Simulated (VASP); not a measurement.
A run of VASP 6.6.1:

The input INCAR:

```
SYSTEM = LaCo2P2
PREC = Accurate ; ENCUT = 520
EDIFF = 1E-7 ; ISMEAR = -1
SIGMA = 0.05 ; LREAL = .FALSE.
LASPH = .TRUE. ; NELM = 120
ALGO = Normal ; ISIF = 2
LWAVE = .FALSE. ; LCHARG = .FALSE.
ISPIN = 2 ; MAGMOM = 0 2 2 0 0
LORBIT = 11 ; LMAXMIX = 6
GGA = PE ; NBANDS = 32
```

KPOINTS

```
regular mesh
0
G
  10 10 10
  0 0 0
```

Contents of POSCAR:

```
LaCo2P2
1.0
   -1.9001893235      1.9001893235      5.5070500327
    1.9001893235     -1.9001893235      5.5070500327
    1.9001893235      1.9001893235     -5.5070500327
La Co P
1 2 2
Direct
    0.0000000000      0.0000000000      0.0000000000
    0.2500000000      0.7500000000      0.5000000000
    0.7500000000      0.2500000000      0.5000000000
    0.6496509100      0.6496509100      0.0000000000
    0.3503490900      0.3503490900      0.0000000000
```

Potentials or basis: VASP PAW PBE potentials, release 64 (La, Co, P).

Command:

```console
$ cat potpaw_PBE.64/La/POTCAR potpaw_PBE.64/Co/POTCAR potpaw_PBE.64/P/POTCAR > POTCAR
$ mpirun -np 1 vasp_std > vasp.out
```

Hardware: 1 thread of Intel(R) Xeon(R) Platinum 8559C (Emerald Rapids) (shared host).

Task: Estimate the wall time of this run.

Result: Wall time 11 min on 1 thread of Intel(R) Xeon(R) Platinum 8559C (Emerald Rapids), with other jobs on the host, peak memory 0.71 GiB. Counts: scf iterations 19, k points 102.
